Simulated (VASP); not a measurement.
# YAu (Pm-3m) in VASP: a series of runs, part 2 of 2

VASP 6.6.1. Earlier steps stand in the parts before.

## 3. Single point, PBEsol (12.40 Å³/atom)

File INCAR:

```
ALGO = Normal
EDIFF = 1E-6
ENCUT = 520
GGA = PS
ISIF = 2
ISMEAR = -1
LASPH = T
LCHARG = F
LREAL = F
LWAVE = F
NBANDS = 18
NELM = 60
PREC = Accurate
SIGMA = 0.05
```

File KPOINTS:

```
k-points
0
Gamma
  10 10 10
```

File POSCAR:

```
YAu
1.0
    2.9159644021      0.0000000000      0.0000000000
    0.0000000000      2.9159644021      0.0000000000
    0.0000000000      0.0000000000      2.9159644021
Y Au
1 1
Direct
    0.5000000000      0.5000000000      0.5000000000
    0.0000000000      0.0000000000      0.0000000000
```

Potentials or basis: VASP PAW PBE potentials, release 64 (Y_sv, Au).

Started as:

```
cat potpaw_PBE.64/Y_sv/POTCAR potpaw_PBE.64/Au/POTCAR > POTCAR
mpirun -np 1 vasp_std > vasp.out
```

OUTCAR:

```text
EDIFF = 1E-6
   ENCUT = 520
   GGA = PS
   ISIF = 2
   ISMEAR = -1
   LASPH = T
   LREAL = F
   NELM = 60
   PREC = Accurate

 ion  position               nearest neighbor table
   1  0.500  0.500  0.500-   2 2.53   2 2.53   2 2.53   2 2.53   2 2.53   2 2.53   2 2.53   2 2.53

   2  0.000  0.000  0.000-   1 2.53   1 2.53   1 2.53   1 2.53   1 2.53   1 2.53   1 2.53   1 2.53

  LATTYP: Found a simple cubic cell.
 ALAT       =     2.9159644021

  Lattice vectors:

 A1 = (   2.9159644021,   0.0000000000,   0.0000000000)
 A2 = (   0.0000000000,   2.9159644021,   0.0000000000)
 A3 = (   0.0000000000,   0.0000000000,   2.9159644021)

Analysis of symmetry for initial positions (statically):
=====================================================================
 Subroutine PRICEL returns:
 Original cell was already a primitive cell.

 Routine SETGRP: Setting up the symmetry group for a
 simple cubic supercell.

 Subroutine GETGRP returns: Found 48 space group operations
 (whereof 48 operations were pure point group operations)
 out of a pool of 48 trial point group operations.

The static configuration has the point symmetry O_h .

Analysis of symmetry for dynamics (positions and initial velocities):
=====================================================================
 Subroutine PRICEL returns:
 Original cell was already a primitive cell.

 Routine SETGRP: Setting up the symmetry group for a
 simple cubic supercell.

 Subroutine GETGRP returns: Found 48 space group operations
 (whereof 48 operations were pure point group operations)
 out of a pool of 48 trial point group operations.

The dynamic configuration has the point symmetry O_h .

 Subroutine INISYM returns: Found 48 space group operations
 (whereof 48 operations are pure point group operations),
 and found     1 'primitive' translations

----------------------------------------------------------------------------------------

                                     Primitive cell

  volume of cell :      24.7940

  direct lattice vectors                    reciprocal lattice vectors
     2.915964402  0.000000000  0.000000000     0.342939715  0.000000000  0.000000000
     0.000000000  2.915964402  0.000000000     0.000000000  0.342939715  0.000000000
     0.000000000  0.000000000  2.915964402     0.000000000  0.000000000  0.342939715

  length of vectors
     2.915964402  2.915964402  2.915964402     0.342939715  0.342939715  0.342939715

  position of ions in fractional coordinates (direct lattice)
     0.500000000  0.500000000  0.500000000
     0.000000000  0.000000000  0.000000000

  ion indices of the primitive-cell ions
   primitive index   ion index
                 1           1
                 2           2

----------------------------------------------------------------------------------------

 KPOINTS: k-points

Automatic generation of k-mesh.
 Grid dimensions read from file:
 generate k-points for:   10   10   10

 Generating k-lattice:

  Cartesian coordinates                     Fractional coordinates (reciprocal lattice)
     0.034293971  0.000000000  0.000000000     0.100000000  0.000000000  0.000000000
     0.000000000  0.034293971  0.000000000     0.000000000  0.100000000  0.000000000
     0.000000000  0.000000000  0.034293971     0.000000000  0.000000000  0.100000000

  Length of vectors
     0.034293971  0.034293971  0.034293971

  Shift w.r.t. Gamma in fractional coordinates (k-lattice)
     0.000000000  0.000000000  0.000000000

 Subroutine IBZKPT returns following result:
 ===========================================

 Found     56 irreducible k-points:

 Following reciprocal coordinates:
            Coordinates               Weight
  0.000000  0.000000  0.000000      1.000000
  0.100000  0.000000  0.000000      6.000000
  0.200000  0.000000  0.000000      6.000000
  0.300000  0.000000  0.000000      6.000000
  0.400000  0.000000  0.000000      6.000000
  0.500000  0.000000  0.000000      3.000000
[... 16 lines left out ...]
  0.200000  0.100000  0.100000     24.000000
  0.300000  0.100000  0.100000     24.000000
 [... further k-points ...]
   k-points           NKPTS =     56   k-points in BZ     NKDIM =     56   number of bands    NBANDS=     18
   number of dos      NEDOS =    301   number of ions     NIONS =      2
   total plane-waves  NPLWV =  13824
   dimension x,y,z NGX =    24 NGY =   24 NGZ =   24
   dimension x,y,z NGXF=    48 NGYF=   48 NGZF=   48
   ions per type =               1   1
   NGX,Y,Z   is equivalent  to a cutoff of  13.68, 13.68, 13.68 a.u.
   NGXF,Y,Z  is equivalent  to a cutoff of  27.37, 27.37, 27.37 a.u.
 SYSTEM =  unknown system
   PREC   = accura    normal or accurate (medium, high low for compatibility)
   ISTART =      0    job   : 0-new  1-cont  2-samecut
   ICHARG =      2    charge: 1-file 2-atom 10-const
   ISPIN  =      1    spin polarized calculation?
   LNONCOLLINEAR =      F non collinear calculations
   LSORBIT =      F    spin-orbit coupling
   LASPH  =      T    aspherical Exc in radial PAW
   ENCUT  =  520.0 eV  38.22 Ry    6.18 a.u.   5.42  5.42  5.42*2*pi/ulx,y,z
   NELM   =     60;   NELMIN=  2; NELMDL= -5     # of ELM steps
   EDIFF  = 0.1E-05   stopping-criterion for ELM
   LREAL  =      F    real-space projection
   EDIFFG = 0.1E-04   stopping-criterion for IOM
   NSW    =      0    number of steps for IOM
   IBRION =     -1    ionic relax: 0-MD 1-quasi-New 2-CG
   NFREE  =      0    steps in history (QN), initial steepest desc. (CG)
   ISIF   =      2    stress and relaxation
   ISYM   =      2    0-nonsym 1-usesym 2-fastsym
   POTIM  = 0.5000    time-step for ionic-motion
   TEBEG  =    0.0;   TEEND  =   0.0 temperature during run
   PSTRESS=    0.0 pullay stress
   NELECT =      22.0000    total number of electrons
   NUPDOWN=      -1.0000    fix difference up-down
   EMIN   =  10.00;   EMAX   =-10.00  energy-range for DOS
   EFERMI =   0.00;   METHOD = LEGACY
   ISMEAR =    -1;   SIGMA  =   0.05  broadening in eV -4-tet -1-fermi 0-gaus
   EFERMI_NEDOS =   21; number of points for ismear=-14 and -15
   IALGO  =     38    algorithm
   IMIX   =      4    mixing-type and parameters
     AMIX     =   0.40;   BMIX     =  1.00
     AMIX_MAG =   1.60;   BMIX_MAG =  1.00
  volume/ion in A,a.u.               =      12.40        83.66
  Fermi-wavevector in a.u.,A,eV,Ry     =   1.573138  2.972800 33.671200  2.474763
  Thomas-Fermi vector in A             =   2.674467
   LORBIT       =      0    0 simple, 1 ext, 2 COOP (PROOUT), +10 PAW based schemes
   GGA     = PS    functional components
   LHFCALC =     F    Hartree Fock is set to
   AEXX    =    0.0000 exact exchange contribution
   IVDW    =     0    specifies the selected vdW correction
   LEPSILON=     F    determine dielectric tensor
   LRPA    =     F    only Hartree local field effects (RPA)
 non-spin polarized calculation
  energy-cutoff  :      520.00
  volume of cell :       24.79
 maximum number of plane-waves:       691
 NGX is ok and might be reduce to    24
   NGX = 11   NGY = 11   NGZ = 11

 number of electron      21.9999999 magnetization

 Free energy of the ion-electron system (eV)
  ---------------------------------------------------
  ext. energy  EPLUGINS =         0.00000000
  ---------------------------------------------------
  free energy    TOTEN  =        -5.16611359 eV

  energy without entropy =       -5.15733689  energy(sigma->0) =       -5.16172524

 E-fermi :  13.7146     XC(G=0): -14.5122

 val. band max:       13.6987250154   @ k =   0.3000   0.3000   0.0000
 cond. band min:      13.7912533549   @ k =   0.2000   0.1000   0.0000
 fundamental gap:      0.0925283395
 Fermi energy:        13.7146279963

 k-point     1 :       0.0000    0.0000    0.0000
  band No.  band energies     occupation
      1     -28.7181      2.00000
      2      -8.0935      2.00000
      3      -8.0935      2.00000
      4      -8.0935      2.00000
      5       2.9007      2.00000
      6       2.9007      2.00000
[... 10 lines left out ...]
     17      23.3513      0.00000
     18      23.3513      0.00000
[... 463 lines left out ...]
 k-point    24 :       0.3000    0.1000    0.1000
  band No.  band energies     occupation
      1     -28.4398      2.00000
      2      -9.8430      2.00000
      3      -8.3272      2.00000
      4      -8.2984      2.00000
      5       3.9376      2.00000
      6       5.2092      2.00000
[... 10 lines left out ...]
     17      27.9464      0.00000
     18      28.4259      0.00000

 [... further k-points ...]

------------------------ aborting loop because EDIFF is reached ----------------------------------------

  FORCE on cell =-STRESS in cart. coord.  units (eV):
  Direction    XX          YY          ZZ          XY          YZ          ZX
  --------------------------------------------------------------------------------------
  -------------------------------------------------------------------------------------
  Total       30.4682546     30.4682546     30.4682546     -0.0000000      0.0000000      0.0000000
  in kB     1968.8448973   1968.8448973   1968.8448973     -0.0000000      0.0000000      0.0000000
  external PRESSURE =    1968.8448973 kB  Pullay stress =       0.0000000 kB

 VOLUME and BASIS-vectors are now :
 -----------------------------------------------------------------------------
  energy-cutoff  :      520.00
  volume of cell :       24.79
      direct lattice vectors                 reciprocal lattice vectors
     2.915964402  0.000000000  0.000000000     0.342939715  0.000000000  0.000000000
     0.000000000  2.915964402  0.000000000     0.000000000  0.342939715  0.000000000
     0.000000000  0.000000000  2.915964402     0.000000000  0.000000000  0.342939715

 POSITION                                       TOTAL-FORCE (eV/Angst)
 -----------------------------------------------------------------------------------
      1.45798      1.45798      1.45798         0.000000      0.000000      0.000000
      0.00000      0.00000      0.00000         0.000000      0.000000      0.000000
 -----------------------------------------------------------------------------------
    total drift:                                0.000000      0.000000     -0.000000

  FREE ENERGIE OF THE ION-ELECTRON SYSTEM (eV)
  ---------------------------------------------------
  free  energy   TOTEN  =        -5.1661135948 eV

  energy  without entropy=       -5.1573368944  energy(sigma->0) =       -5.16172524
```

Run time: 13 s. Hardware: 1 thread of Intel Xeon Platinum 8488C (Sapphire Rapids), shared host; peak memory 0.17 GiB.

What came out:

| Property | Result |
| --- | --- |
| Free energy | -5.1661 eV |
| Pressure | 196.9 GPa |
| Band gap on the k mesh | zero (bands 11 and 12 overlap by 6.44 eV) |

Caveat: the cell stands under pressure; the PAW data sets were made with another functional, which shifts forces and pressure a little; spin-orbit coupling is left out, which moves the levels of the heavy elements.
